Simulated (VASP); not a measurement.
# LuPd (Pm-3m) in VASP: a series of runs

Runs on LuPd. Level: PBEsol. Tasks: single point.

Program: VASP 6.6.1. These are calculated values, not measurements. Logs are shortened: lines on timing, memory, paths and dates and some standing lists are left out, and cuts for length are marked.

## Step 1: The cell of the first run

Symmetry: Pm-3m, No. 221, cubic system. Conventional cell: a = 3.390 Å, b = 3.390 Å, c = 3.390 Å, α = 90.00°, β = 90.00°, γ = 90.00°. Within 3.9 Å of Lu (site symmetry m-3m) lie 8 Pd at 2.94 Å and 6 Lu at 3.39 Å. Pd (site symmetry m-3m) has 8 Lu at 2.94 Å and 6 Pd at 3.39 Å within 3.9 Å.

## Step 2: Single point, PBEsol

The input, INCAR:

```
  ALGO = Normal
  EDIFF = 1E-6
  ENCUT = 520
  GGA = PS
  ISIF = 2
  ISMEAR = -1
  LASPH = T
  LCHARG = F
  LREAL = F
  LWAVE = F
  NBANDS = 24
  NELM = 80
  PREC = Accurate
  SIGMA = 0.1
```

The input, KPOINTS:

```
k-points
0
Gamma
  12 12 12
```

The input, POSCAR:

```
LuPd
1.0
    3.3900417688      0.0000000000      0.0000000000
    0.0000000000      3.3900417688      0.0000000000
    0.0000000000      0.0000000000      3.3900417688
Lu Pd
1 1
Direct
    0.0000000000      0.0000000000      0.0000000000
    0.5000000000      0.5000000000      0.5000000000
```

Potentials or basis: VASP PAW PBE potentials, release 64 (Lu, Pd).

Started as:

```console
cat potpaw_PBE.64/Lu/POTCAR potpaw_PBE.64/Pd/POTCAR > POTCAR
mpirun -np 1 vasp_std > vasp.out
```

OUTCAR:

```text
EDIFF = 1E-6
   ENCUT = 520
   GGA = PS
   ISIF = 2
   ISMEAR = -1
   LASPH = T
   LREAL = F
   NELM = 80
   PREC = Accurate

 ion  position               nearest neighbor table
   1  0.000  0.000  0.000-   2 2.94   2 2.94   2 2.94   2 2.94   2 2.94   2 2.94   2 2.94   2 2.94

   2  0.500  0.500  0.500-   1 2.94   1 2.94   1 2.94   1 2.94   1 2.94   1 2.94   1 2.94   1 2.94

  LATTYP: Found a simple cubic cell.
 ALAT       =     3.3900417688

  Lattice vectors:

 A1 = (   3.3900417688,   0.0000000000,   0.0000000000)
 A2 = (   0.0000000000,   3.3900417688,   0.0000000000)
 A3 = (   0.0000000000,   0.0000000000,   3.3900417688)

Analysis of symmetry for initial positions (statically):
=====================================================================
 Subroutine PRICEL returns:
 Original cell was already a primitive cell.

 Routine SETGRP: Setting up the symmetry group for a
 simple cubic supercell.

 Subroutine GETGRP returns: Found 48 space group operations
 (whereof 48 operations were pure point group operations)
 out of a pool of 48 trial point group operations.

The static configuration has the point symmetry O_h .

Analysis of symmetry for dynamics (positions and initial velocities):
=====================================================================
 Subroutine PRICEL returns:
 Original cell was already a primitive cell.

 Routine SETGRP: Setting up the symmetry group for a
 simple cubic supercell.

 Subroutine GETGRP returns: Found 48 space group operations
 (whereof 48 operations were pure point group operations)
 out of a pool of 48 trial point group operations.

The dynamic configuration has the point symmetry O_h .

 Subroutine INISYM returns: Found 48 space group operations
 (whereof 48 operations are pure point group operations),
 and found     1 'primitive' translations

----------------------------------------------------------------------------------------

                                     Primitive cell

  volume of cell :      38.9597

  direct lattice vectors                    reciprocal lattice vectors
     3.390041769  0.000000000  0.000000000     0.294981616  0.000000000  0.000000000
     0.000000000  3.390041769  0.000000000     0.000000000  0.294981616  0.000000000
     0.000000000  0.000000000  3.390041769     0.000000000  0.000000000  0.294981616

  length of vectors
     3.390041769  3.390041769  3.390041769     0.294981616  0.294981616  0.294981616

  position of ions in fractional coordinates (direct lattice)
     0.000000000  0.000000000  0.000000000
     0.500000000  0.500000000  0.500000000

  ion indices of the primitive-cell ions
   primitive index   ion index
                 1           1
                 2           2

----------------------------------------------------------------------------------------

 KPOINTS: k-points

Automatic generation of k-mesh.
 Grid dimensions read from file:
 generate k-points for:   12   12   12

 Generating k-lattice:

  Cartesian coordinates                     Fractional coordinates (reciprocal lattice)
     0.024581801  0.000000000  0.000000000     0.083333333  0.000000000  0.000000000
     0.000000000  0.024581801  0.000000000     0.000000000  0.083333333  0.000000000
     0.000000000  0.000000000  0.024581801     0.000000000  0.000000000  0.083333333

  Length of vectors
     0.024581801  0.024581801  0.024581801

  Shift w.r.t. Gamma in fractional coordinates (k-lattice)
     0.000000000  0.000000000  0.000000000

 Subroutine IBZKPT returns following result:
 ===========================================

 Found     84 irreducible k-points:

 Following reciprocal coordinates:
            Coordinates               Weight
  0.000000  0.000000  0.000000      1.000000
  0.083333  0.000000  0.000000      6.000000
  0.166667  0.000000  0.000000      6.000000
  0.250000  0.000000  0.000000      6.000000
  0.333333  0.000000  0.000000      6.000000
  0.416667  0.000000  0.000000      6.000000
[... 16 lines left out ...]
  0.333333  0.333333  0.000000     12.000000
  0.416667  0.333333  0.000000     24.000000
 [... further k-points ...]
   k-points           NKPTS =     84   k-points in BZ     NKDIM =     84   number of bands    NBANDS=     24
   number of dos      NEDOS =    301   number of ions     NIONS =      2
   total plane-waves  NPLWV =  21952
   dimension x,y,z NGX =    28 NGY =   28 NGZ =   28
   dimension x,y,z NGXF=    56 NGYF=   56 NGZF=   56
   ions per type =               1   1
   NGX,Y,Z   is equivalent  to a cutoff of  13.73, 13.73, 13.73 a.u.
   NGXF,Y,Z  is equivalent  to a cutoff of  27.46, 27.46, 27.46 a.u.
 SYSTEM =  unknown system
   PREC   = accura    normal or accurate (medium, high low for compatibility)
   ISTART =      0    job   : 0-new  1-cont  2-samecut
   ICHARG =      2    charge: 1-file 2-atom 10-const
   ISPIN  =      1    spin polarized calculation?
   LNONCOLLINEAR =      F non collinear calculations
   LSORBIT =      F    spin-orbit coupling
   LASPH  =      T    aspherical Exc in radial PAW
   ENCUT  =  520.0 eV  38.22 Ry    6.18 a.u.   6.30  6.30  6.30*2*pi/ulx,y,z
   NELM   =     80;   NELMIN=  2; NELMDL= -5     # of ELM steps
   EDIFF  = 0.1E-05   stopping-criterion for ELM
   LREAL  =      F    real-space projection
   EDIFFG = 0.1E-04   stopping-criterion for IOM
   NSW    =      0    number of steps for IOM
   IBRION =     -1    ionic relax: 0-MD 1-quasi-New 2-CG
   NFREE  =      0    steps in history (QN), initial steepest desc. (CG)
   ISIF   =      2    stress and relaxation
   ISYM   =      2    0-nonsym 1-usesym 2-fastsym
   POTIM  = 0.5000    time-step for ionic-motion
   TEBEG  =    0.0;   TEEND  =   0.0 temperature during run
   PSTRESS=    0.0 pullay stress
   NELECT =      35.0000    total number of electrons
   NUPDOWN=      -1.0000    fix difference up-down
   EMIN   =  10.00;   EMAX   =-10.00  energy-range for DOS
   EFERMI =   0.00;   METHOD = LEGACY
   ISMEAR =    -1;   SIGMA  =   0.10  broadening in eV -4-tet -1-fermi 0-gaus
   EFERMI_NEDOS =   21; number of points for ismear=-14 and -15
   IALGO  =     38    algorithm
   IMIX   =      4    mixing-type and parameters
     AMIX     =   0.40;   BMIX     =  1.00
     AMIX_MAG =   1.60;   BMIX_MAG =  1.00
  volume/ion in A,a.u.               =      19.48       131.46
  Fermi-wavevector in a.u.,A,eV,Ry     =   1.579644  2.985094 33.950265  2.495274
  Thomas-Fermi vector in A             =   2.679992
   LORBIT       =      0    0 simple, 1 ext, 2 COOP (PROOUT), +10 PAW based schemes
   GGA     = PS    functional components
   LHFCALC =     F    Hartree Fock is set to
   AEXX    =    0.0000 exact exchange contribution
   IVDW    =     0    specifies the selected vdW correction
   LEPSILON=     F    determine dielectric tensor
   LRPA    =     F    only Hartree local field effects (RPA)
 non-spin polarized calculation
  energy-cutoff  :      520.00
  volume of cell :       38.96
 maximum number of plane-waves:      1068
 NGX is ok and might be reduce to    28
   NGX = 13   NGY = 13   NGZ = 13

 number of electron      35.0000022 magnetization

 Free energy of the ion-electron system (eV)
  ---------------------------------------------------
  ext. energy  EPLUGINS =         0.00000000
  ---------------------------------------------------
  free energy    TOTEN  =       -12.73124176 eV

  energy without entropy =      -12.69629170  energy(sigma->0) =      -12.71376673

 E-fermi :   5.8884     XC(G=0): -12.3524

 val. band max:        5.8612489212   @ k =   0.4167   0.3333   0.2500
 cond. band min:       5.9231365292   @ k =   0.4167   0.3333   0.0000
 fundamental gap:      0.0618876081
 Fermi energy:         5.8884202221

 k-point     1 :       0.0000    0.0000    0.0000
  band No.  band energies     occupation
      1     -50.3133      2.00000
      2     -20.8614      2.00000
      3     -20.8614      2.00000
      4     -20.8614      2.00000
      5      -1.3598      2.00000
      6       0.9819      2.00000
[... 16 lines left out ...]
     23      13.2314      0.00000
     24      13.2314      0.00000

 k-point     2 :       0.0833    0.0000    0.0000
  band No.  band energies     occupation
      1     -50.3124      2.00000
      2     -20.8857      2.00000
      3     -20.8599      2.00000
      4     -20.8599      2.00000
      5      -1.2276      2.00000
      6       0.9410      2.00000
[... 16 lines left out ...]
     23      12.8085      0.00000
     24      14.0338      0.00000

 k-point     3 :       0.1667    0.0000    0.0000
  band No.  band energies     occupation
      1     -50.3099      2.00000
      2     -20.9513      2.00000
      3     -20.8558      2.00000
      4     -20.8558      2.00000
      5      -0.8431      2.00000
      6       0.8816      2.00000
[... 16 lines left out ...]
     23      12.0143      0.00000
     24      15.3437      0.00000

 k-point     4 :       0.2500    0.0000    0.0000
  band No.  band energies     occupation
      1     -50.3065      2.00000
      2     -21.0395      2.00000
      3     -20.8501      2.00000
      4     -20.8501      2.00000
      5      -0.2412      2.00000
      6       0.8372      2.00000
[... 16 lines left out ...]
     23      11.5850      0.00000
     24      16.7542      0.00000

 k-point     5 :       0.3333    0.0000    0.0000
  band No.  band energies     occupation
      1     -50.3031      2.00000
      2     -21.1260      2.00000
      3     -20.8444      2.00000
      4     -20.8444      2.00000
      5       0.5114      2.00000
      6       0.8085      2.00000
[... 16 lines left out ...]
     23      11.8161      0.00000
     24      18.1994      0.00000

 k-point     6 :       0.4167    0.0000    0.0000
  band No.  band energies     occupation
      1     -50.3006      2.00000
      2     -21.1885      2.00000
      3     -20.8403      2.00000
      4     -20.8403      2.00000
      5       0.7926      2.00000
      6       0.9246      2.00000
[... 16 lines left out ...]
     23      12.4027      0.00000
     24      18.5204      0.00000
[... 379 lines left out ...]
 k-point    21 :       0.4167    0.2500    0.0000
  band No.  band energies     occupation
      1     -50.2943      2.00000
      2     -21.1611      2.00000
      3     -21.0014      2.00000
      4     -20.8234      2.00000
      5       0.8461      2.00000
      6       0.9002      2.00000
[... 16 lines left out ...]
     23      12.7438      0.00000
     24      15.5441      0.00000

 k-point    22 :       0.5000    0.2500    0.0000
  band No.  band energies     occupation
      1     -50.2934      2.00000
      2     -21.1826      2.00000
      3     -20.9988      2.00000
      4     -20.8215      2.00000
      5       0.8593      2.00000
      6       0.8898      2.00000
[... 16 lines left out ...]
     23      12.8621      0.00000
     24      15.7387      0.00000

 k-point    23 :       0.3333    0.3333    0.0000
  band No.  band energies     occupation
      1     -50.2935      2.00000
      2     -21.0959      2.00000
      3     -21.0825      2.00000
      4     -20.8208      2.00000
      5       0.8291      2.00000
      6       0.9278      2.00000
[... 16 lines left out ...]
     23      12.7086      0.00000
     24      14.8311      0.00000

 k-point    24 :       0.4167    0.3333    0.0000
  band No.  band energies     occupation
      1     -50.2912      2.00000
      2     -21.1474      2.00000
      3     -21.0800      2.00000
      4     -20.8150      2.00000
      5       0.8611      2.00000
      6       0.9174      2.00000
[... 16 lines left out ...]
     23      12.7612      0.00000
     24      14.8616      0.00000

 [... further k-points ...]

------------------------ aborting loop because EDIFF is reached ----------------------------------------

  FORCE on cell =-STRESS in cart. coord.  units (eV):
  Direction    XX          YY          ZZ          XY          YZ          ZX
  --------------------------------------------------------------------------------------
  -------------------------------------------------------------------------------------
  Total        0.0543103      0.0543103      0.0543103      0.0000000      0.0000000     -0.0000000
  in kB        2.2334583      2.2334583      2.2334583      0.0000000      0.0000000     -0.0000000
  external PRESSURE =       2.2334583 kB  Pullay stress =       0.0000000 kB

 VOLUME and BASIS-vectors are now :
 -----------------------------------------------------------------------------
  energy-cutoff  :      520.00
  volume of cell :       38.96
      direct lattice vectors                 reciprocal lattice vectors
     3.390041769  0.000000000  0.000000000     0.294981616  0.000000000  0.000000000
     0.000000000  3.390041769  0.000000000     0.000000000  0.294981616  0.000000000
     0.000000000  0.000000000  3.390041769     0.000000000  0.000000000  0.294981616

 POSITION                                       TOTAL-FORCE (eV/Angst)
 -----------------------------------------------------------------------------------
      0.00000      0.00000      0.00000         0.000000      0.000000      0.000000
      1.69502      1.69502      1.69502         0.000000      0.000000      0.000000
 -----------------------------------------------------------------------------------
    total drift:                               -0.000000      0.000000      0.000000

  FREE ENERGIE OF THE ION-ELECTRON SYSTEM (eV)
  ---------------------------------------------------
  free  energy   TOTEN  =       -12.7312417592 eV

  energy  without entropy=      -12.6962916995  energy(sigma->0) =      -12.71376673
```

Wall time 1.8 min (1 thread of Intel Xeon 8259CL, shared host); peak memory 0.23 GiB.

Results:

```yaml
Free_energy: -12.7312 eV
Pressure: 0.2 GPa
Band_gap_on_the_k_mesh: zero (an odd number of electrons rules out a gap without spin polarisation)
```

Caveat: the PAW data sets were made with another functional, which shifts forces and pressure a little; spin-orbit coupling is left out, which moves the levels of the heavy elements.

## Step 3: Single point, PBEsol

The input, INCAR:

```
SYSTEM = LuPd
PREC = Accurate
ENCUT = 520
EDIFF = 1E-6
ISMEAR = -1
SIGMA = 0.1
LREAL = .False.
LASPH = .True.
NELM = 60
ALGO = Normal
ISIF = 2
LWAVE = .False.
LCHARG = .False.
GGA = PS
NBANDS = 24
```

The input, KPOINTS:

```
Automatic mesh
0
Gamma
  12 12 12
  0 0 0
```

POSCAR is that of step 2.

Potentials or basis: VASP PAW PBE potentials, release 64 (Lu, Pd).

Started as:

```console
cat potpaw_PBE.64/Lu/POTCAR potpaw_PBE.64/Pd/POTCAR > POTCAR
mpirun -np 1 vasp_std > vasp.out
```

OUTCAR:

```text
SYSTEM = LuPd
   PREC = Accurate
   ENCUT = 520
   EDIFF = 1E-6
   ISMEAR = -1
   LREAL = .False.
   LASPH = .True.
   NELM = 60
   ISIF = 2
   GGA = PS

 ion  position               nearest neighbor table
   1  0.000  0.000  0.000-   2 2.94   2 2.94   2 2.94   2 2.94   2 2.94   2 2.94   2 2.94   2 2.94

   2  0.500  0.500  0.500-   1 2.94   1 2.94   1 2.94   1 2.94   1 2.94   1 2.94   1 2.94   1 2.94

  LATTYP: Found a simple cubic cell.
 ALAT       =     3.3900417688

[... 836 lines left out ...]

------------------------ aborting loop because EDIFF is reached ----------------------------------------

  FORCE on cell =-STRESS in cart. coord.  units (eV):
  Direction    XX          YY          ZZ          XY          YZ          ZX
  --------------------------------------------------------------------------------------
  -------------------------------------------------------------------------------------
  Total        0.0543103      0.0543103      0.0543103      0.0000000      0.0000000     -0.0000000
  in kB        2.2334583      2.2334583      2.2334583      0.0000000      0.0000000     -0.0000000
  external PRESSURE =       2.2334583 kB  Pullay stress =       0.0000000 kB

 VOLUME and BASIS-vectors are now :
 -----------------------------------------------------------------------------
  energy-cutoff  :      520.00
  volume of cell :       38.96
      direct lattice vectors                 reciprocal lattice vectors
     3.390041769  0.000000000  0.000000000     0.294981616  0.000000000  0.000000000
     0.000000000  3.390041769  0.000000000     0.000000000  0.294981616  0.000000000
     0.000000000  0.000000000  3.390041769     0.000000000  0.000000000  0.294981616

 POSITION                                       TOTAL-FORCE (eV/Angst)
 -----------------------------------------------------------------------------------
      0.00000      0.00000      0.00000         0.000000      0.000000      0.000000
      1.69502      1.69502      1.69502         0.000000      0.000000      0.000000
 -----------------------------------------------------------------------------------
    total drift:                               -0.000000      0.000000      0.000000

  FREE ENERGIE OF THE ION-ELECTRON SYSTEM (eV)
  ---------------------------------------------------
  free  energy   TOTEN  =       -12.7312417592 eV

  energy  without entropy=      -12.6962916995  energy(sigma->0) =      -12.71376673
```

Run time: 96 s. Hardware: 1 thread of Intel Xeon 8259CL, shared host; peak memory 0.23 GiB.

Results:

```
Free energy            : -12.7312 eV
Pressure               : 0.2 GPa
Band gap on the k mesh : zero (an odd number of electrons rules out a gap without spin polarisation)
```

Caveat: the PAW data sets were made with another functional, which shifts forces and pressure a little; spin-orbit coupling is left out, which moves the levels of the heavy elements.

The gap in the log of VASP goes by the Fermi energy; the results here count the filled bands.